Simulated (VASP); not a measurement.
# CaCu2Si2 (I4/mmm) in VASP: single point with PBEsol

Aim: the single point of CaCu2Si2 with PBEsol.

All numbers are computed with VASP 6.6.1; they aren't measurements. Logs are shortened: lines on timing, memory, paths and dates and some standing lists are left out, and cuts for length are marked.

### 1 The cell of the first run

The structure is tetragonal, space group I4/mmm (No. 139). The conventional cell has a = 3.989 Å, b = 3.989 Å, c = 9.793 Å, α = 90.00°, β = 90.00°, γ = 90.00°. Within 4.0 Å of Ca (site symmetry 4/mmm) lie 10 Si at 3.06 to 3.72 Å and 8 Cu at 3.16 Å and 4 Ca at 3.99 Å. Si (site symmetry 4mm) has 1 Si at 2.35 Å and 4 Cu at 2.37 Å and 4 Ca at 3.06 Å within 3.1 Å. Within 3.2 Å of Cu (site symmetry -4m2) lie 4 Si at 2.37 Å and 4 Cu at 2.82 Å and 4 Ca at 3.16 Å.

### 2 Single point, PBEsol

The input, INCAR:

```
ALGO = Normal ; EDIFF = 1E-6
ENCUT = 820 ; GGA = PS
GGA_COMPAT = F ; ISIF = 2
ISMEAR = 0 ; LASPH = T
LCHARG = F ; LREAL = F
LWAVE = F ; NBANDS = 36
NELM = 120 ; PREC = Accurate
SIGMA = 0.1
```

The input, KPOINTS:

```
k-points
0
Gamma
  12 12 12
```

The input, POSCAR:

```
CaCu2Si2
1.0
   -1.9945502295      1.9945502295      4.8965499541
    1.9945502295     -1.9945502295      4.8965499541
    1.9945502295      1.9945502295     -4.8965499541
Ca Si Cu
1 2 2
Direct
    0.0000000000      0.0000000000      0.0000000000
    0.3797828377      0.3797828377      0.0000000000
    0.6202171623      0.6202171623      0.0000000000
    0.7500000000      0.2500000000      0.5000000000
    0.2500000000      0.7500000000      0.5000000000
```

Potentials or basis: VASP PAW PBE potentials, release 64 (Ca_sv, Si, Cu_sv_GW).

The run is started by

```
$ cat potpaw_PBE.64/Ca_sv/POTCAR potpaw_PBE.64/Si/POTCAR potpaw_PBE.64/Cu_sv_GW/POTCAR > POTCAR
$ mpirun -np 1 vasp_std > vasp.out
```

OUTCAR:

```text
EDIFF = 1E-6
   ENCUT = 820
   GGA = PS
   ISIF = 2
   ISMEAR = 0
   LASPH = T
   LREAL = F
   NELM = 120
   PREC = Accurate

 ion  position               nearest neighbor table
   1  0.000  0.000  0.000-   3 3.06   3 3.06   3 3.06   2 3.06   2 3.06   2 3.06   3 3.06   2 3.06

   2  0.380  0.380  0.000-   3 2.35   4 2.37   5 2.37   5 2.37   4 2.37   1 3.06   1 3.06   1 3.06
                             1 3.06
   3  0.620  0.620  0.000-   2 2.35   4 2.37   5 2.37   4 2.37   5 2.37   1 3.06   1 3.06   1 3.06
                             1 3.06
   4  0.750  0.250  0.500-   2 2.37   3 2.37   2 2.37   3 2.37
   5  0.250  0.750  0.500-   2 2.37   3 2.37   2 2.37   3 2.37

  LATTYP: Found a body centered tetragonal cell.
 ALAT       =     3.9891004590
 C/A-ratio  =     2.4549644735

  Lattice vectors:

 A1 = (  -1.9945502295,   1.9945502295,   4.8965499541)
 A2 = (   1.9945502295,  -1.9945502295,   4.8965499541)
 A3 = (   1.9945502295,   1.9945502295,  -4.8965499541)

Analysis of symmetry for initial positions (statically):
=====================================================================
 Subroutine PRICEL returns:
 Original cell was already a primitive cell.

 Routine SETGRP: Setting up the symmetry group for a
 body centered tetragonal supercell.

 Subroutine GETGRP returns: Found 16 space group operations
 (whereof 16 operations were pure point group operations)
 out of a pool of 16 trial point group operations.

The static configuration has the point symmetry D_4h.

Analysis of symmetry for dynamics (positions and initial velocities):
=====================================================================
 Subroutine PRICEL returns:
 Original cell was already a primitive cell.

 Routine SETGRP: Setting up the symmetry group for a
 body centered tetragonal supercell.

 Subroutine GETGRP returns: Found 16 space group operations
 (whereof 16 operations were pure point group operations)
 out of a pool of 16 trial point group operations.

The dynamic configuration has the point symmetry D_4h.

 Subroutine INISYM returns: Found 16 space group operations
 (whereof 16 operations are pure point group operations),
 and found     1 'primitive' translations

----------------------------------------------------------------------------------------

                                     Primitive cell

  volume of cell :      77.9184

  direct lattice vectors                    reciprocal lattice vectors
    -1.994550229  1.994550229  4.896549954     0.000000000  0.250683083  0.102112713
     1.994550229 -1.994550229  4.896549954     0.250683083  0.000000000  0.102112713
     1.994550229  1.994550229 -4.896549954     0.250683083  0.250683083  0.000000000

  length of vectors
     5.650899281  5.650899281  5.650899281     0.270682497  0.270682497  0.354519415

  position of ions in fractional coordinates (direct lattice)
     0.000000000  0.000000000  0.000000000
     0.379782838  0.379782838  0.000000000
     0.620217162  0.620217162  0.000000000
     0.750000000  0.250000000  0.500000000
     0.250000000  0.750000000  0.500000000

  ion indices of the primitive-cell ions
   primitive index   ion index
                 1           1
                 2           2
                 3           3
                 4           4
                 5           5

----------------------------------------------------------------------------------------

 KPOINTS: k-points

Automatic generation of k-mesh.
 Grid dimensions read from file:
 generate k-points for:   12   12   12

 Generating k-lattice:

  Cartesian coordinates                     Fractional coordinates (reciprocal lattice)
     0.000000000  0.020890257  0.008509393     0.083333333 -0.000000000  0.000000000
     0.020890257  0.000000000  0.008509393    -0.000000000  0.083333333  0.000000000
     0.020890257  0.020890257  0.000000000     0.000000000  0.000000000  0.083333333

  Length of vectors
     0.022556875  0.022556875  0.029543285

  Shift w.r.t. Gamma in fractional coordinates (k-lattice)
     0.000000000  0.000000000  0.000000000

 Subroutine IBZKPT returns following result:
 ===========================================

 Found    163 irreducible k-points:

 Following reciprocal coordinates:
            Coordinates               Weight
  0.000000  0.000000  0.000000      1.000000
  0.083333  0.000000  0.000000      8.000000
  0.166667  0.000000  0.000000      8.000000
  0.250000 -0.000000  0.000000      8.000000
  0.333333  0.000000  0.000000      8.000000
  0.416667  0.000000  0.000000      8.000000
[... 16 lines left out ...]
  0.500000  0.166667  0.000000     16.000000
 -0.416667  0.166667 -0.000000     16.000000
 [... further k-points ...]
   k-points           NKPTS =    163   k-points in BZ     NKDIM =    163   number of bands    NBANDS=     36
   number of dos      NEDOS =    301   number of ions     NIONS =      5
   total plane-waves  NPLWV = 157464
   dimension x,y,z NGX =    54 NGY =   54 NGZ =   54
   dimension x,y,z NGXF=   108 NGYF=  108 NGZF=  108
   ions per type =               1   2   2
   NGX,Y,Z   is equivalent  to a cutoff of  15.89, 15.89, 15.89 a.u.
   NGXF,Y,Z  is equivalent  to a cutoff of  31.77, 31.77, 31.77 a.u.
 SYSTEM =  unknown system
   PREC   = accura    normal or accurate (medium, high low for compatibility)
   ISTART =      0    job   : 0-new  1-cont  2-samecut
   ICHARG =      2    charge: 1-file 2-atom 10-const
   ISPIN  =      1    spin polarized calculation?
   LNONCOLLINEAR =      F non collinear calculations
   LSORBIT =      F    spin-orbit coupling
   LASPH  =      T    aspherical Exc in radial PAW
   ENCUT  =  820.0 eV  60.27 Ry    7.76 a.u.  13.19 13.19 13.19*2*pi/ulx,y,z
   NELM   =    120;   NELMIN=  2; NELMDL= -5     # of ELM steps
   EDIFF  = 0.1E-05   stopping-criterion for ELM
   LREAL  =      F    real-space projection
   EDIFFG = 0.1E-04   stopping-criterion for IOM
   NSW    =      0    number of steps for IOM
   IBRION =     -1    ionic relax: 0-MD 1-quasi-New 2-CG
   NFREE  =      0    steps in history (QN), initial steepest desc. (CG)
   ISIF   =      2    stress and relaxation
   ISYM   =      2    0-nonsym 1-usesym 2-fastsym
   POTIM  = 0.5000    time-step for ionic-motion
   TEBEG  =    0.0;   TEEND  =   0.0 temperature during run
   PSTRESS=    0.0 pullay stress
   NELECT =      56.0000    total number of electrons
   NUPDOWN=      -1.0000    fix difference up-down
   EMIN   =  10.00;   EMAX   =-10.00  energy-range for DOS
   EFERMI =   0.00;   METHOD = LEGACY
   ISMEAR =     0;   SIGMA  =   0.10  broadening in eV -4-tet -1-fermi 0-gaus
   EFERMI_NEDOS =   21; number of points for ismear=-14 and -15
   IALGO  =     38    algorithm
   IMIX   =      4    mixing-type and parameters
     AMIX     =   0.40;   BMIX     =  1.00
     AMIX_MAG =   1.60;   BMIX_MAG =  1.00
  volume/ion in A,a.u.               =      15.58       105.16
  Fermi-wavevector in a.u.,A,eV,Ry     =   1.466417  2.771126 29.257677  2.150379
  Thomas-Fermi vector in A             =   2.582157
   LORBIT       =      0    0 simple, 1 ext, 2 COOP (PROOUT), +10 PAW based schemes
   GGA     = PS    functional components
   LHFCALC =     F    Hartree Fock is set to
   AEXX    =    0.0000 exact exchange contribution
   IVDW    =     0    specifies the selected vdW correction
   LEPSILON=     F    determine dielectric tensor
   LRPA    =     F    only Hartree local field effects (RPA)
 non-spin polarized calculation
 Gauss-broadening in eV      SIGMA  =   0.10
  energy-cutoff  :      820.00
  volume of cell :       77.92
 maximum number of plane-waves:      4207
 NGX is ok and might be reduce to    54
   NGX = 27   NGY = 27   NGZ = 27

 number of electron      55.9999996 magnetization

 Free energy of the ion-electron system (eV)
  ---------------------------------------------------
  ext. energy  EPLUGINS =         0.00000000
  ---------------------------------------------------
  free energy    TOTEN  =       -24.66158697 eV

  energy without entropy =      -24.65457276  energy(sigma->0) =      -24.65807986

 E-fermi :   6.8856     XC(G=0): -11.3836

 val. band max:        6.8831324776   @ k =   0.0833   0.0833   0.0833
 cond. band min:       6.8894778462   @ k =   0.0833   0.0833   0.0000
 fundamental gap:      0.0063453685
 Fermi energy:         6.8856245165

 k-point     1 :       0.0000    0.0000    0.0000
  band No.  band energies     occupation
      1    -106.1090      2.00000
      2    -106.1069      2.00000
      3     -63.6404      2.00000
      4     -63.6376      2.00000
      5     -63.6228      2.00000
      6     -63.6228      2.00000
[... 28 lines left out ...]
     35      12.6278      0.00000
     36      12.7917      0.00000

 k-point     2 :       0.0833    0.0000    0.0000
  band No.  band energies     occupation
      1    -106.1090      2.00000
      2    -106.1067      2.00000
      3     -63.6403      2.00000
      4     -63.6375      2.00000
      5     -63.6223      2.00000
      6     -63.6223      2.00000
[... 28 lines left out ...]
     35      12.1377      0.00000
     36      12.7457      0.00000

 k-point     3 :       0.1667    0.0000    0.0000
  band No.  band energies     occupation
      1    -106.1088      2.00000
      2    -106.1068      2.00000
      3     -63.6402      2.00000
      4     -63.6376      2.00000
      5     -63.6215      2.00000
      6     -63.6214      2.00000
[... 28 lines left out ...]
     35      12.3484      0.00000
     36      12.5229      0.00000
[... 742 lines left out ...]
 k-point    23 :       0.5000    0.1667    0.0000
  band No.  band energies     occupation
      1    -106.1079      2.00000
      2    -106.1078      2.00000
      3     -63.6389      2.00000
      4     -63.6389      2.00000
      5     -63.6195      2.00000
      6     -63.6194      2.00000
[... 28 lines left out ...]
     35      12.1190      0.00000
     36      13.1138      0.00000

 k-point    24 :      -0.4167    0.1667   -0.0000
  band No.  band energies     occupation
      1    -106.1081      2.00000
      2    -106.1076      2.00000
      3     -63.6392      2.00000
      4     -63.6386      2.00000
      5     -63.6210      2.00000
      6     -63.6175      2.00000
[... 28 lines left out ...]
     35      12.2475      0.00000
     36      13.4623      0.00000

 [... further k-points ...]

------------------------ aborting loop because EDIFF is reached ----------------------------------------

  FORCE on cell =-STRESS in cart. coord.  units (eV):
  Direction    XX          YY          ZZ          XY          YZ          ZX
  --------------------------------------------------------------------------------------
  -------------------------------------------------------------------------------------
  Total        0.3036866      0.3036866      0.2972159      0.0000000      0.0000000      0.0000000
  in kB        6.2444768      6.2444768      6.1114247      0.0000000      0.0000000      0.0000000
  external PRESSURE =       6.2001261 kB  Pullay stress =       0.0000000 kB

 VOLUME and BASIS-vectors are now :
 -----------------------------------------------------------------------------
  energy-cutoff  :      820.00
  volume of cell :       77.92
      direct lattice vectors                 reciprocal lattice vectors
    -1.994550229  1.994550229  4.896549954     0.000000000  0.250683083  0.102112713
     1.994550229 -1.994550229  4.896549954     0.250683083  0.000000000  0.102112713
     1.994550229  1.994550229 -4.896549954     0.250683083  0.250683083  0.000000000

 POSITION                                       TOTAL-FORCE (eV/Angst)
 -----------------------------------------------------------------------------------
      0.00000      0.00000      0.00000        -0.000000     -0.000000      0.000000
      0.00000      0.00000      3.71925        -0.000000     -0.000000     -0.004810
      0.00000      0.00000      6.07385         0.000000      0.000000      0.004810
     -0.00000      1.99455      2.44827        -0.000000     -0.000000     -0.000000
      1.99455     -0.00000      2.44827        -0.000000     -0.000000     -0.000000
 -----------------------------------------------------------------------------------
    total drift:                               -0.000000      0.000000      0.000000

  FREE ENERGIE OF THE ION-ELECTRON SYSTEM (eV)
  ---------------------------------------------------
  free  energy   TOTEN  =       -24.6615869702 eV

  energy  without entropy=      -24.6545727596  energy(sigma->0) =      -24.65807986
```

It took 23 min on 1 thread of Intel Xeon 6975P-C (Granite Rapids), shared host; peak memory 1.1 GiB.

Results:

```yaml
Free_energy: -24.6616 eV
Pressure: 0.6 GPa
Largest_force: 0.005 eV/Å
Band_gap_on_the_k_mesh: zero (bands 28 and 29 overlap by 3.11 eV)
```

Forces on the atoms (eV/Å):
```
Ca   0.000  0.000  0.000
Si   0.000  0.000 -0.005
Si   0.000  0.000  0.005
Cu   0.000  0.000  0.000
Cu   0.000  0.000  0.000
```

Caveat: the PAW data sets were made with another functional, which shifts forces and pressure a little.
